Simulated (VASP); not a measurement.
# YTi2Ga4 (I4/mmm) in VASP: single point with r2SCAN

Aim: the single point of YTi2Ga4 with r2SCAN.

Program: VASP 6.6.1. These are calculated values, not measurements. Logs are shortened: lines on timing, memory, paths and dates and some standing lists are left out, and cuts for length are marked.

### Step 1. The cell of the first run

Symmetry: I4/mmm, No. 139, tetragonal system. Conventional cell: a = 6.845 Å, b = 6.845 Å, c = 5.566 Å, α = 90.00°, β = 90.00°, γ = 90.00°. Within 3.9 Å of Y (site symmetry 4/mmm) lie 12 Ga at 2.94 to 3.37 Å and 8 Ti at 3.69 Å. Ti (site symmetry -4m2) has 2 Ti at 2.78 Å and 8 Ga at 2.84 Å and 4 Y at 3.69 Å within 3.7 Å. Ga (site symmetry m2m) has 4 Ga at 2.69 to 2.97 Å and 4 Ti at 2.84 Å and 3 Y at 2.94 to 3.37 Å within 3.5 Å.

### Step 2. Single point, r2SCAN

File POSCAR:

```
YTi2Ga4
1.0
   -3.4226656100      3.4226656100      2.7832078100
    3.4226656100     -3.4226656100      2.7832078100
    3.4226656100      3.4226656100     -2.7832078100
Y Ti Ga
1 2 4
Direct
    0.0000000000      0.0000000000      0.0000000000
    0.7500000000      0.2500000000      0.5000000000
    0.2500000000      0.7500000000      0.5000000000
    0.3036478140      0.3036478140      0.6072956281
    0.3036478140      0.6963521860      0.0000000000
    0.6963521860      0.6963521860      0.3927043719
    0.6963521860      0.3036478140      0.0000000000
```

File INCAR.step1:

```
SYSTEM = YTi2Ga4
PREC = Accurate
ENCUT = 520
ISMEAR = -1
SIGMA = 0.1
LREAL = .FALSE.
LASPH = .TRUE.
NELM = 80
NBANDS = 52
GGA = PE
ALGO = Normal
EDIFF = 1E-4
LWAVE = .TRUE.
LCHARG = .FALSE.
```

File INCAR.step2:

```
SYSTEM = YTi2Ga4
PREC = Accurate
ENCUT = 520
EDIFF = 1E-7
ISMEAR = -1
SIGMA = 0.1
LREAL = .FALSE.
LASPH = .TRUE.
NELM = 80
ALGO = Normal
ISIF = 2
LWAVE = .FALSE.
LCHARG = .FALSE.
METAGGA = R2SCAN
LMIXTAU = .TRUE.
NBANDS = 52
ISTART = 1
```

File KPOINTS:

```
regular mesh
0
G
  8 8 8
  0 0 0
```

Potentials or basis: VASP PAW PBE potentials, release 64 (Y_sv, Ti_sv, Ga_d).

The run is started by

```sh
cat potpaw_PBE.64/Y_sv/POTCAR potpaw_PBE.64/Ti_sv/POTCAR potpaw_PBE.64/Ga_d/POTCAR > POTCAR
cp INCAR.step1 INCAR
mpirun -np 1 vasp_std > vasp.out
cp INCAR.step2 INCAR
mpirun -np 1 vasp_std > vasp.out
```

OUTCAR:

```text
SYSTEM = YTi2Ga4
   PREC = Accurate
   ENCUT = 520
   EDIFF = 1E-7
   ISMEAR = -1
   LREAL = .FALSE.
   LASPH = .TRUE.
   NELM = 80
   ISIF = 2
   METAGGA = R2SCAN
   ISTART = 1

 ion  position               nearest neighbor table
   1  0.000  0.000  0.000-   5 2.94   7 2.94   4 2.94   6 2.94   4 3.37   6 3.37   6 3.37   4 3.37
                             5 3.37   7 3.37   5 3.37   7 3.37
   2  0.750  0.250  0.500-   3 2.78   3 2.78   6 2.84   4 2.84   7 2.84   5 2.84   5 2.84   7 2.84
                             6 2.84   4 2.84
   3  0.250  0.750  0.500-   2 2.78   2 2.78   6 2.84   4 2.84   5 2.84   7 2.84   7 2.84   5 2.84
                             4 2.84   6 2.84
   4  0.304  0.304  0.607-   5 2.69   7 2.69   3 2.84   2 2.84   2 2.84   3 2.84   1 2.94   1 3.37
                             1 3.37
   5  0.304  0.696  0.000-   4 2.69   6 2.69   2 2.84   3 2.84   3 2.84   2 2.84   1 2.94   1 3.37
                             1 3.37
   6  0.696  0.696  0.393-   5 2.69   7 2.69   3 2.84   2 2.84   2 2.84   3 2.84   1 2.94   1 3.37
                             1 3.37
   7  0.696  0.304  0.000-   4 2.69   6 2.69   3 2.84   2 2.84   2 2.84   3 2.84   1 2.94   1 3.37
                             1 3.37

  LATTYP: Found a body centered tetragonal cell.
 ALAT       =     6.8453312200
 C/A-ratio  =     0.8131696540

  Lattice vectors:

 A1 = (  -3.4226656100,   3.4226656100,   2.7832078100)
 A2 = (   3.4226656100,  -3.4226656100,   2.7832078100)
 A3 = (   3.4226656100,   3.4226656100,  -2.7832078100)

Analysis of symmetry for initial positions (statically):
=====================================================================
 Subroutine PRICEL returns:
 Original cell was already a primitive cell.

 Routine SETGRP: Setting up the symmetry group for a
 body centered tetragonal supercell.

 Subroutine GETGRP returns: Found 16 space group operations
 (whereof 16 operations were pure point group operations)
 out of a pool of 16 trial point group operations.

The static configuration has the point symmetry D_4h.

Analysis of symmetry for dynamics (positions and initial velocities):
=====================================================================
 Subroutine PRICEL returns:
 Original cell was already a primitive cell.

 Routine SETGRP: Setting up the symmetry group for a
 body centered tetragonal supercell.

 Subroutine GETGRP returns: Found 16 space group operations
 (whereof 16 operations were pure point group operations)
 out of a pool of 16 trial point group operations.

The dynamic configuration has the point symmetry D_4h.

 Subroutine INISYM returns: Found 16 space group operations
 (whereof 16 operations are pure point group operations),
 and found     1 'primitive' translations

----------------------------------------------------------------------------------------

                                     Primitive cell

  volume of cell :     130.4171

  direct lattice vectors                    reciprocal lattice vectors
    -3.422665610  3.422665610  2.783207810     0.000000000  0.146084969  0.179648820
     3.422665610 -3.422665610  2.783207810     0.146084969  0.000000000  0.179648820
     3.422665610  3.422665610 -2.783207810     0.146084969  0.146084969  0.000000000

  length of vectors
     5.583504766  5.583504766  5.583504766     0.231548088  0.231548088  0.206595345

  position of ions in fractional coordinates (direct lattice)
     0.000000000  0.000000000  0.000000000
     0.750000000  0.250000000  0.500000000
     0.250000000  0.750000000  0.500000000
     0.303647814  0.303647814  0.607295628
     0.303647814  0.696352186  0.000000000
     0.696352186  0.696352186  0.392704372
     0.696352186  0.303647814  0.000000000

  ion indices of the primitive-cell ions
   primitive index   ion index
                 1           1
                 2           2
                 3           3
                 4           4
                 5           5
                 6           6
                 7           7

----------------------------------------------------------------------------------------

 KPOINTS: regular mesh

Automatic generation of k-mesh.
 Grid dimensions read from file:
 generate k-points for:    8    8    8

 Generating k-lattice:

  Cartesian coordinates                     Fractional coordinates (reciprocal lattice)
     0.000000000  0.018260621  0.022456103     0.125000000  0.000000000  0.000000000
     0.018260621  0.000000000  0.022456103     0.000000000  0.125000000  0.000000000
     0.018260621  0.018260621  0.000000000     0.000000000  0.000000000  0.125000000

  Length of vectors
     0.028943511  0.028943511  0.025824418

  Shift w.r.t. Gamma in fractional coordinates (k-lattice)
     0.000000000  0.000000000  0.000000000

 Subroutine IBZKPT returns following result:
 ===========================================

 Found     59 irreducible k-points:

 Following reciprocal coordinates:
            Coordinates               Weight
  0.000000  0.000000  0.000000      1.000000
  0.125000 -0.000000  0.000000      8.000000
  0.250000 -0.000000  0.000000      8.000000
  0.375000 -0.000000  0.000000      8.000000
  0.500000 -0.000000  0.000000      4.000000
  0.125000  0.125000  0.000000      8.000000
[... 16 lines left out ...]
  0.250000  0.125000  0.125000     16.000000
  0.375000  0.125000  0.125000      8.000000
 [... further k-points ...]
   k-points           NKPTS =     59   k-points in BZ     NKDIM =     59   number of bands    NBANDS=     52
   number of dos      NEDOS =    301   number of ions     NIONS =      7
   total plane-waves  NPLWV =  74088
   dimension x,y,z NGX =    42 NGY =   42 NGZ =   42
   dimension x,y,z NGXF=    84 NGYF=   84 NGZF=   84
   ions per type =               1   2   4
   NGX,Y,Z   is equivalent  to a cutoff of  12.51, 12.51, 12.51 a.u.
   NGXF,Y,Z  is equivalent  to a cutoff of  25.01, 25.01, 25.01 a.u.
 SYSTEM =  YTi2Ga4
   PREC   = accura    normal or accurate (medium, high low for compatibility)
   ISTART =      1    job   : 0-new  1-cont  2-samecut
   ICHARG =      0    charge: 1-file 2-atom 10-const
   ISPIN  =      1    spin polarized calculation?
   LNONCOLLINEAR =      F non collinear calculations
   LSORBIT =      F    spin-orbit coupling
   LASPH  =      T    aspherical Exc in radial PAW
   ENCUT  =  520.0 eV  38.22 Ry    6.18 a.u.  10.38 10.38 10.38*2*pi/ulx,y,z
   NELM   =     80;   NELMIN=  2; NELMDL=  0     # of ELM steps
   EDIFF  = 0.1E-06   stopping-criterion for ELM
   LREAL  =      F    real-space projection
   EDIFFG = 0.1E-05   stopping-criterion for IOM
   NSW    =      0    number of steps for IOM
   IBRION =     -1    ionic relax: 0-MD 1-quasi-New 2-CG
   NFREE  =      0    steps in history (QN), initial steepest desc. (CG)
   ISIF   =      2    stress and relaxation
   ISYM   =      2    0-nonsym 1-usesym 2-fastsym
   POTIM  = 0.5000    time-step for ionic-motion
   TEBEG  =    0.0;   TEEND  =   0.0 temperature during run
   PSTRESS=    0.0 pullay stress
   NELECT =      87.0000    total number of electrons
   NUPDOWN=      -1.0000    fix difference up-down
   EMIN   =  10.00;   EMAX   =-10.00  energy-range for DOS
   EFERMI =   0.00;   METHOD = LEGACY
   ISMEAR =    -1;   SIGMA  =   0.10  broadening in eV -4-tet -1-fermi 0-gaus
   EFERMI_NEDOS =   21; number of points for ismear=-14 and -15
   IALGO  =     38    algorithm
   IMIX   =      4    mixing-type and parameters
     AMIX     =   0.40;   BMIX     =  1.00
     AMIX_MAG =   1.60;   BMIX_MAG =  1.00
  volume/ion in A,a.u.               =      18.63       125.73
  Fermi-wavevector in a.u.,A,eV,Ry     =   1.430440  2.703140 27.839688  2.046159
  Thomas-Fermi vector in A             =   2.550285
   LORBIT       =      0    0 simple, 1 ext, 2 COOP (PROOUT), +10 PAW based schemes
   METAGGA = R2SCAN    functional components
   LHFCALC =     F    Hartree Fock is set to
   AEXX    =    0.0000 exact exchange contribution
   IVDW    =     0    specifies the selected vdW correction
   LEPSILON=     F    determine dielectric tensor
   LRPA    =     F    only Hartree local field effects (RPA)
 non-spin polarized calculation
  energy-cutoff  :      520.00
  volume of cell :      130.42
 maximum number of plane-waves:      3534
 NGX is ok and might be reduce to    42
   NGX = 21   NGY = 21   NGZ = 21

 number of electron      86.9999978 magnetization

 Free energy of the ion-electron system (eV)
  ---------------------------------------------------
  ext. energy  EPLUGINS =         0.00000000
  ---------------------------------------------------
  free energy    TOTEN  =       -96.16345713 eV

  energy without entropy =      -95.98797363  energy(sigma->0) =      -96.07571538

 E-fermi :   6.2053     XC(G=0): -12.2396

 val. band max:        6.2046182789   @ k =   0.3750   0.1250   0.0000
 cond. band min:       6.2102130069   @ k =   0.5000  -0.0000   0.0000
 fundamental gap:      0.0055947279
 Fermi energy:         6.2052527040

 k-point     1 :       0.0000    0.0000    0.0000
  band No.  band energies     occupation
      1     -53.0409      2.00000
      2     -52.9706      2.00000
      3     -37.7791      2.00000
      4     -28.3791      2.00000
      5     -28.3202      2.00000
      6     -28.3202      2.00000
[... 44 lines left out ...]
     51       8.8066      0.00000
     52       8.8066      0.00000

 k-point     2 :       0.1250   -0.0000    0.0000
  band No.  band energies     occupation
      1     -53.0382      2.00000
      2     -52.9733      2.00000
      3     -37.7791      2.00000
      4     -28.3590      2.00000
      5     -28.3179      2.00000
      6     -28.3178      2.00000
[... 44 lines left out ...]
     51       8.9416      0.00000
     52       9.0157      0.00000

 k-point     3 :       0.2500   -0.0000    0.0000
  band No.  band energies     occupation
      1     -53.0307      2.00000
      2     -52.9810      2.00000
      3     -37.7790      2.00000
      4     -28.3112      2.00000
      5     -28.3111      2.00000
      6     -28.3015      2.00000
[... 44 lines left out ...]
     51       8.9483      0.00000
     52       8.9512      0.00000
[... 1046 lines left out ...]
 k-point    23 :       0.2500    0.1250    0.1250
  band No.  band energies     occupation
      1     -53.0193      2.00000
      2     -52.9924      2.00000
      3     -37.7790      2.00000
      4     -28.3018      2.00000
      5     -28.3003      2.00000
      6     -28.2769      2.00000
[... 44 lines left out ...]
     51       8.6346      0.00000
     52       9.1954      0.00000

 k-point    24 :       0.3750    0.1250    0.1250
  band No.  band energies     occupation
      1     -53.0059      2.00000
      2     -53.0059      2.00000
      3     -37.7789      2.00000
      4     -28.2906      2.00000
      5     -28.2888      2.00000
      6     -28.2883      2.00000
[... 44 lines left out ...]
     51       8.8591      0.00000
     52       9.0320      0.00000

 [... further k-points ...]

------------------------ aborting loop because EDIFF is reached ----------------------------------------

  FORCE on cell =-STRESS in cart. coord.  units (eV):
  Direction    XX          YY          ZZ          XY          YZ          ZX
  --------------------------------------------------------------------------------------
  -------------------------------------------------------------------------------------
  Total       -4.5818975     -4.5818975     -3.7245895      0.0000000     -0.0000000      0.0000000
  in kB      -56.2887216    -56.2887216    -45.7566718      0.0000000     -0.0000000      0.0000000
  external PRESSURE =     -52.7780384 kB  Pullay stress =       0.0000000 kB

 VOLUME and BASIS-vectors are now :
 -----------------------------------------------------------------------------
  energy-cutoff  :      520.00
  volume of cell :      130.42
      direct lattice vectors                 reciprocal lattice vectors
    -3.422665610  3.422665610  2.783207810     0.000000000  0.146084969  0.179648820
     3.422665610 -3.422665610  2.783207810     0.146084969  0.000000000  0.179648820
     3.422665610  3.422665610 -2.783207810     0.146084969  0.146084969  0.000000000

 POSITION                                       TOTAL-FORCE (eV/Angst)
 -----------------------------------------------------------------------------------
      0.00000      0.00000      0.00000        -0.000000      0.000000      0.000000
     -0.00000      3.42267      1.39160        -0.000000      0.000000      0.000000
      3.42267     -0.00000      1.39160        -0.000000      0.000000      0.000000
      2.07857      2.07857     -0.00000        -0.001858     -0.001858     -0.000000
      1.34410     -1.34410      2.78321         0.001858     -0.001858     -0.000000
      1.34410      1.34410      2.78321         0.001858      0.001858      0.000000
     -1.34410      1.34410      2.78321        -0.001858      0.001858      0.000000
 -----------------------------------------------------------------------------------
    total drift:                                0.000000      0.000000     -0.000000

  FREE ENERGIE OF THE ION-ELECTRON SYSTEM (eV)
  ---------------------------------------------------
  free  energy   TOTEN  =       -96.1634571332 eV

  energy  without entropy=      -95.9879736271  energy(sigma->0) =      -96.07571538
```

It took 67 min on 1 thread of Intel Xeon 8259CL, shared host; peak memory 0.52 GiB.

Results:

| Item | Value |
| --- | --- |
| Free energy | -96.1635 eV |
| Pressure | -5.3 GPa |
| Band gap on the k mesh | zero (an odd number of electrons rules out a gap without spin polarisation) |

Forces on the atoms (eV/Å):
```
Y    0.000  0.000  0.000
Ti   0.000  0.000  0.000
Ti   0.000  0.000  0.000
Ga  -0.002 -0.002  0.000
Ga   0.002 -0.002  0.000
Ga   0.002  0.002  0.000
Ga  -0.002  0.002  0.000
```

Levels at points of the mesh, in eV from the Fermi level:
```csv
k point,band 40,band 41,band 42,band 43,band 44,band 45,band 46,band 47,band 48,band 49
"(0.00, 0.00, 0.00)",-1.61,-1.57,-1.57,-0.79,-0.20,-0.08,1.26,1.34,2.42,2.49
"(0.50, 0.00, 0.00)",-1.29,-1.18,-0.40,0.00,0.21,0.80,1.21,1.24,1.78,1.85
"(0.50, 0.50, 0.00)",-2.05,-1.85,-1.04,-0.72,-0.38,0.18,1.24,1.86,2.46,2.62
"(0.50, 0.50, 0.50)",-1.72,-1.30,-1.30,-0.35,-0.05,1.27,1.30,1.30,1.43,2.45
```

Caveat: the cell stands under tension; the PAW data sets were made with another functional, which shifts forces and pressure a little.
